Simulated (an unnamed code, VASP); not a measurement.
# Sb (Antimony): VASP beside the unnamed code

One calculation is typed for both programs; each brings its own data sets. How far apart do they land? The cell is taken from a series of runs on this material, whose earlier steps may have relaxed, scaled, displaced or heated it; both programs get it as it stands.

Method: plane waves, with VASP 6.6.1 beside it; PBE, in the unnamed code.

## (1) The structure

The structure is trigonal, space group R-3m (No. 166). The conventional cell has a = 4.378 Å, b = 4.378 Å, c = 11.533 Å, α = 90.00°, β = 90.00°, γ = 120.00°. Sb has 3 Sb at 2.95 Å nearest.

As a file:

```cif
data_structure
_symmetry_space_group_name_H-M 'P 1'
_symmetry_Int_Tables_number 1
_cell_length_a 4.6009
_cell_length_b 4.6009
_cell_length_c 4.6009
_cell_angle_alpha 56.819
_cell_angle_beta 56.819
_cell_angle_gamma 56.819
_cell_volume 63.81
loop_
_atom_site_label
_atom_site_type_symbol
_atom_site_fract_x
_atom_site_fract_y
_atom_site_fract_z
_atom_site_occupancy
Sb1 Sb 0.23253 0.23253 0.23253 1
Sb2 Sb 0.76747 0.76747 0.76747 1
```

## (2) VASP: zone-centre phonons, PBE

Second derivatives magnify differences that forces hide, and they need a tight electronic threshold.

Lines of VASP's logs that name or quote its potential files are left out.

Contents of INCAR:

```
SYSTEM = Sb
PREC = Accurate
ENCUT = 500
EDIFF = 1E-08
NELM = 120
ISMEAR = 1
SIGMA = 0.2
LREAL = .FALSE.
ALGO = Normal
GGA = PE
NBANDS = 11
LORBIT = 11
LWAVE = .FALSE.
LCHARG = .FALSE.
ISIF = 2
IBRION = 8
LASPH = .TRUE.
GGA_COMPAT = .FALSE.
```

Contents of POSCAR:

```
Sb
1.0
    2.1889664733      1.2638003826      3.8443755424
   -2.1889664733      1.2638003826      3.8443755424
    0.0000000000     -2.5276007652      3.8443755424
Sb
2
Direct
    0.2325324506      0.2325324506      0.2325324506
    0.7674675494      0.7674675494      0.7674675494
```

Contents of KPOINTS:

```
Automatic mesh
0
Gamma
6 6 6
0 0 0
```

The projector-augmented-wave data sets are Sb (PBE family, release 64).

On the command line:

```bash
mpirun -np 1 vasp_std
```

Numbers of over 12 decimals in the logs are rounded to 6 here.

Output:

```text
[banner, memory and clock lines left out]
running    1 mpi-ranks, on    1 nodes
 distrk:  each k-point on    1 cores,    1 groups
 distr:  one band on    1 cores,    1 groups

 POSCAR found type information on POSCAR Sb
 POSCAR found :  1 types and       2 ions
 LDA part: xc-table for (Slater+PW92), standard interpolation
 POSCAR, INCAR and KPOINTS ok, starting setup
 FFT: planning ... GRIDC
 FFT: planning ... GRID_SOFT
 FFT: planning ... GRID
 WAVECAR not read
 entering main loop
       N       E                     dE             d eps       ncg     rms          rms(c)
DAV:   1     0.349468256088E+02    0.34947E+02   -0.35177E+03   704   0.694E+02
DAV:   2    -0.640424362463E+01   -0.41351E+02   -0.40037E+02   913   0.108E+02
DAV:   3    -0.828059504311E+01   -0.18764E+01   -0.18433E+01   875   0.264E+01
DAV:   4    -0.829696942782E+01   -0.16374E-01   -0.16373E-01   805   0.300E+00
DAV:   5    -0.829717948262E+01   -0.21005E-03   -0.21005E-03   811   0.374E-01    0.279E+00
DAV:   6    -0.829701416927E+01    0.16531E-03   -0.21113E-03   815   0.349E-01    0.168E+00
DAV:   7    -0.829678219804E+01    0.23197E-03   -0.54783E-03   767   0.539E-01    0.849E-02
DAV:   8    -0.829691830875E+01   -0.13611E-03   -0.15299E-04   823   0.827E-02    0.194E-02
DAV:   9    -0.829694185962E+01   -0.23551E-04   -0.26289E-05   761   0.326E-02    0.421E-03
DAV:  10    -0.829694326278E+01   -0.14032E-05   -0.18870E-06   818   0.836E-03    0.111E-03
DAV:  11    -0.829694342307E+01   -0.16029E-06   -0.27661E-07   773   0.332E-03    0.783E-04
DAV:  12    -0.829694354704E+01   -0.12397E-06   -0.26221E-08   824   0.904E-04    0.160E-04
DAV:  13    -0.829694353648E+01    0.10557E-07   -0.43821E-09   469   0.451E-04    0.773E-05
DAV:  14    -0.829694354396E+01   -0.74800E-08   -0.46620E-10   409   0.170E-04
   1 F= -.82969435E+01 E0= -.82969342E+01  d E =-.280038E-04
 Linear response reoptimize wavefunctions to high precision
DAV:   1    -0.829694354030E+01    0.36562E-08   -0.59633E-11   451   0.609E-05
DAV:   2    -0.829694354032E+01   -0.14552E-10   -0.93415E-12   382   0.268E-05
 Linear response DOF=           2
 Linear response progress:
  Degree of freedom:   1/  2
       N       E                     dE             d eps       ncg     rms          rms(c)
RMM:   1    -0.250607200916E-01   -0.25061E-01    0.26611E-02  4974   0.113E+00
RMM:   2    -0.247855482212E-01    0.27517E-03   -0.15506E-03  3905   0.228E-01    0.425E-02
RMM:   3    -0.247798502702E-01    0.56980E-05   -0.64848E-05  4150   0.388E-02    0.257E-02
RMM:   4    -0.248088836721E-01   -0.29033E-04   -0.33570E-05  4090   0.213E-02    0.205E-03
RMM:   5    -0.248133311119E-01   -0.44474E-05   -0.32551E-06  4226   0.332E-03    0.101E-03
RMM:   6    -0.248147976971E-01   -0.14666E-05    0.70597E-07  4200   0.103E-03    0.283E-04
RMM:   7    -0.248142456616E-01    0.55204E-06    0.45337E-07  4266   0.315E-04    0.730E-05
RMM:   8    -0.248140729294E-01    0.17273E-06    0.12837E-07  4288   0.876E-05    0.150E-05
RMM:   9    -0.248140962597E-01   -0.23330E-07   -0.48728E-08  4314   0.283E-05    0.234E-06
RMM:  10    -0.248140807014E-01    0.15558E-07   -0.57460E-09  4424   0.438E-06    0.120E-06
RMM:  11    -0.248140853997E-01   -0.46983E-08   -0.72194E-10  3608   0.209E-06    0.123E-07
 first order change of Fermi-energy  -0.66725E-04
 force on displaced ion       1 direction 1 :  -2.690  -0.001   0.000
 Linear response progress:
  Degree of freedom:   2/  2
       N       E                     dE             d eps       ncg     rms          rms(c)
RMM:   1    -0.258536030336E-01   -0.25854E-01    0.25552E-02  1333   0.114E+00
RMM:   2    -0.252966522170E-01    0.55695E-03   -0.14186E-03  1097   0.227E-01    0.463E-02
RMM:   3    -0.251543412745E-01    0.14231E-03   -0.49799E-05  1164   0.437E-02    0.281E-02
RMM:   4    -0.250390205343E-01    0.11532E-03   -0.34151E-05  1149   0.281E-02    0.765E-03
RMM:   5    -0.250447523414E-01   -0.57318E-05   -0.95597E-07  1179   0.618E-03    0.245E-03
RMM:   6    -0.250471818782E-01   -0.24295E-05   -0.67385E-08  1182   0.132E-03    0.668E-04
RMM:   7    -0.250467752303E-01    0.40665E-06    0.27727E-09  1197   0.356E-04    0.194E-04
RMM:   8    -0.250469031400E-01   -0.12791E-06    0.26286E-09  1195   0.126E-04    0.564E-05
RMM:   9    -0.250469074326E-01   -0.42926E-08   -0.41899E-11  1215   0.332E-05    0.135E-05
 first order change of Fermi-energy   0.21906E-01
 force on displaced ion       1 direction 3 :   0.000   0.000  -5.266
 Linear response finished
```

From OUTCAR (step 2):

```text
ion  position               nearest neighbor table
   1  0.233  0.233  0.233-   2 2.95   2 2.95   2 2.95   2 3.43   2 3.43   2 3.43
   2  0.767  0.767  0.767-   1 2.95   1 2.95   1 2.95   1 3.43   1 3.43   1 3.43

  LATTYP: Found a trigonal (rhomboedric) cell.
 ALAT       =     4.6008682810
 COS(alpha) =     0.5472811106

 Subroutine GETGRP returns: Found 12 space group operations
 (whereof 12 operations were pure point group operations)

The static configuration has the point symmetry D_3d.

 Found     32 irreducible k-points:

   k-points           NKPTS =     32   k-points in BZ     NKDIM =     32   number of bands    NBANDS=     11

   dimension x,y,z NGX =    36 NGY =   36 NGZ =   36
   dimension x,y,z NGXF=    72 NGYF=   72 NGZF=   72

   ENCUT  =  500.0 eV  36.75 Ry    6.06 a.u.   8.39  8.39  8.39*2*pi/ulx,y,z

   NELECT =      10.0000    total number of electrons

 k-points in reciprocal lattice and weights: Automatic mesh
   0.00000000  0.00000000  0.00000000       0.005
   0.16666667  0.00000000  0.00000000       0.028
   0.33333333  0.00000000 -0.00000000       0.028
   0.50000000  0.00000000 -0.00000000       0.014
   0.16666667  0.16666667  0.00000000       0.028
   0.33333333  0.16666667 -0.00000000       0.056
   0.50000000  0.16666667 -0.00000000       0.056
  -0.33333333  0.16666667  0.00000000       0.056
  -0.16666667  0.16666667  0.00000000       0.028
[...]
-0.33333333  0.50000000  0.33333333       0.028
   0.50000000  0.50000000  0.50000000       0.005

 average (electrostatic) potential at core
       1 -86.4891       2 -86.4891

  Total        0.0036942      0.0036942      0.0311572      0.0000000     -0.0000000      0.0000000
  in kB        0.0927540      0.0927540      0.7823030      0.0000000     -0.0000000      0.0000000
  external PRESSURE =       0.3226037 kB  Pullay stress =       0.0000000 kB

  energy-cutoff  :      500.00
  volume of cell :       63.81
      direct lattice vectors                 reciprocal lattice vectors
     2.188966473  1.263800383  3.844375542     0.228418300  0.131877367  0.086706756
    -2.188966473  1.263800383  3.844375542    -0.228418300  0.131877367  0.086706756
     0.000000000 -2.527600765  3.844375542     0.000000000 -0.263754734  0.086706756

 POSITION                                       TOTAL-FORCE (eV/Angst)
 -----------------------------------------------------------------------------------
      0.00000      0.00000      2.68183         0.000000      0.000000     -0.063138
      0.00000      0.00000      8.85130         0.000000     -0.000000      0.063138
 -----------------------------------------------------------------------------------
    total drift:                                0.000000      0.000000      0.000000

 Eigenvectors and eigenvalues of the dynamical matrix
 ----------------------------------------------------

   1 f  =    4.598003 THz    28.890102 2PiTHz  153.372855 cm-1    19.015802 meV
             X         Y         Z           dx          dy          dz
      0.000000  0.000000  2.681826     0.000000    0.000000    0.707107
      0.000000  0.000000  8.851300     0.000000    0.000000   -0.707107

   2 f  =    3.286347 THz    20.648729 2PiTHz  109.620748 cm-1    13.591234 meV
             X         Y         Z           dx          dy          dz
      0.000000  0.000000  2.681826    -0.707107    0.000000    0.000000
      0.000000  0.000000  8.851300     0.707107   -0.000000    0.000000

   3 f  =    3.286347 THz    20.648729 2PiTHz  109.620748 cm-1    13.591234 meV
             X         Y         Z           dx          dy          dz
      0.000000  0.000000  2.681826     0.000000    0.707107   -0.000000
      0.000000  0.000000  8.851300    -0.000000   -0.707107   -0.000000

   4 f  =    0.000000 THz     0.000000 2PiTHz    0.000001 cm-1     0.000000 meV
             X         Y         Z           dx          dy          dz
      0.000000  0.000000  2.681826     0.426037    0.498447    0.264657
      0.000000  0.000000  8.851300     0.426037    0.498447    0.264657

   5 f/i=    0.000000 THz     0.000000 2PiTHz    0.000001 cm-1     0.000000 meV
             X         Y         Z           dx          dy          dz
      0.000000  0.000000  2.681826    -0.550932    0.439221    0.059658
      0.000000  0.000000  8.851300    -0.550932    0.439221    0.059658

   6 f/i=    0.000000 THz     0.000000 2PiTHz    0.000002 cm-1     0.000000 meV
             X         Y         Z           dx          dy          dz
      0.000000  0.000000  2.681826    -0.122339   -0.242148    0.652991
      0.000000  0.000000  8.851300    -0.122339   -0.242148    0.652991

 ELASTIC MODULI CONTR FROM IONIC RELAXATION (kBar)
 Direction    XX          YY          ZZ          XY          YZ          ZX
 --------------------------------------------------------------------------------
 XX        -114.4707    -30.5631   -121.6560     -0.0000     92.6221     -0.0000
 YY         -30.5631   -114.4707   -121.6560     -0.0000    -92.6221      0.0000
 ZZ        -121.6560   -121.6560   -204.0931     -0.0000      0.0000     -0.0000
 XY          -0.0000     -0.0000     -0.0000    -41.9538      0.0000     91.8720
 YZ          92.6221    -92.6221      0.0000      0.0000   -204.4835      0.0000
 ZX          -0.0000      0.0000     -0.0000     91.8720      0.0000   -201.1849
 --------------------------------------------------------------------------------
```

The k-mesh is coarse for a metal.

[end of part 1 of 2]

[Lines on the potential files, build, host, timing and source positions are cut from VASP's logs without a mark.]

[Logs are printed without paths, hosts, clocks, repeated set-up lines and the standing remarks that a program may print on its own settings, such as how far it seeks lower states.]

[Hosts, paths, dates, database ids (printed as entryN), source tags and the programs' standing remarks are cut or masked in the printed files.]

[VASP runs that did not converge can be left out without a line of their own.]
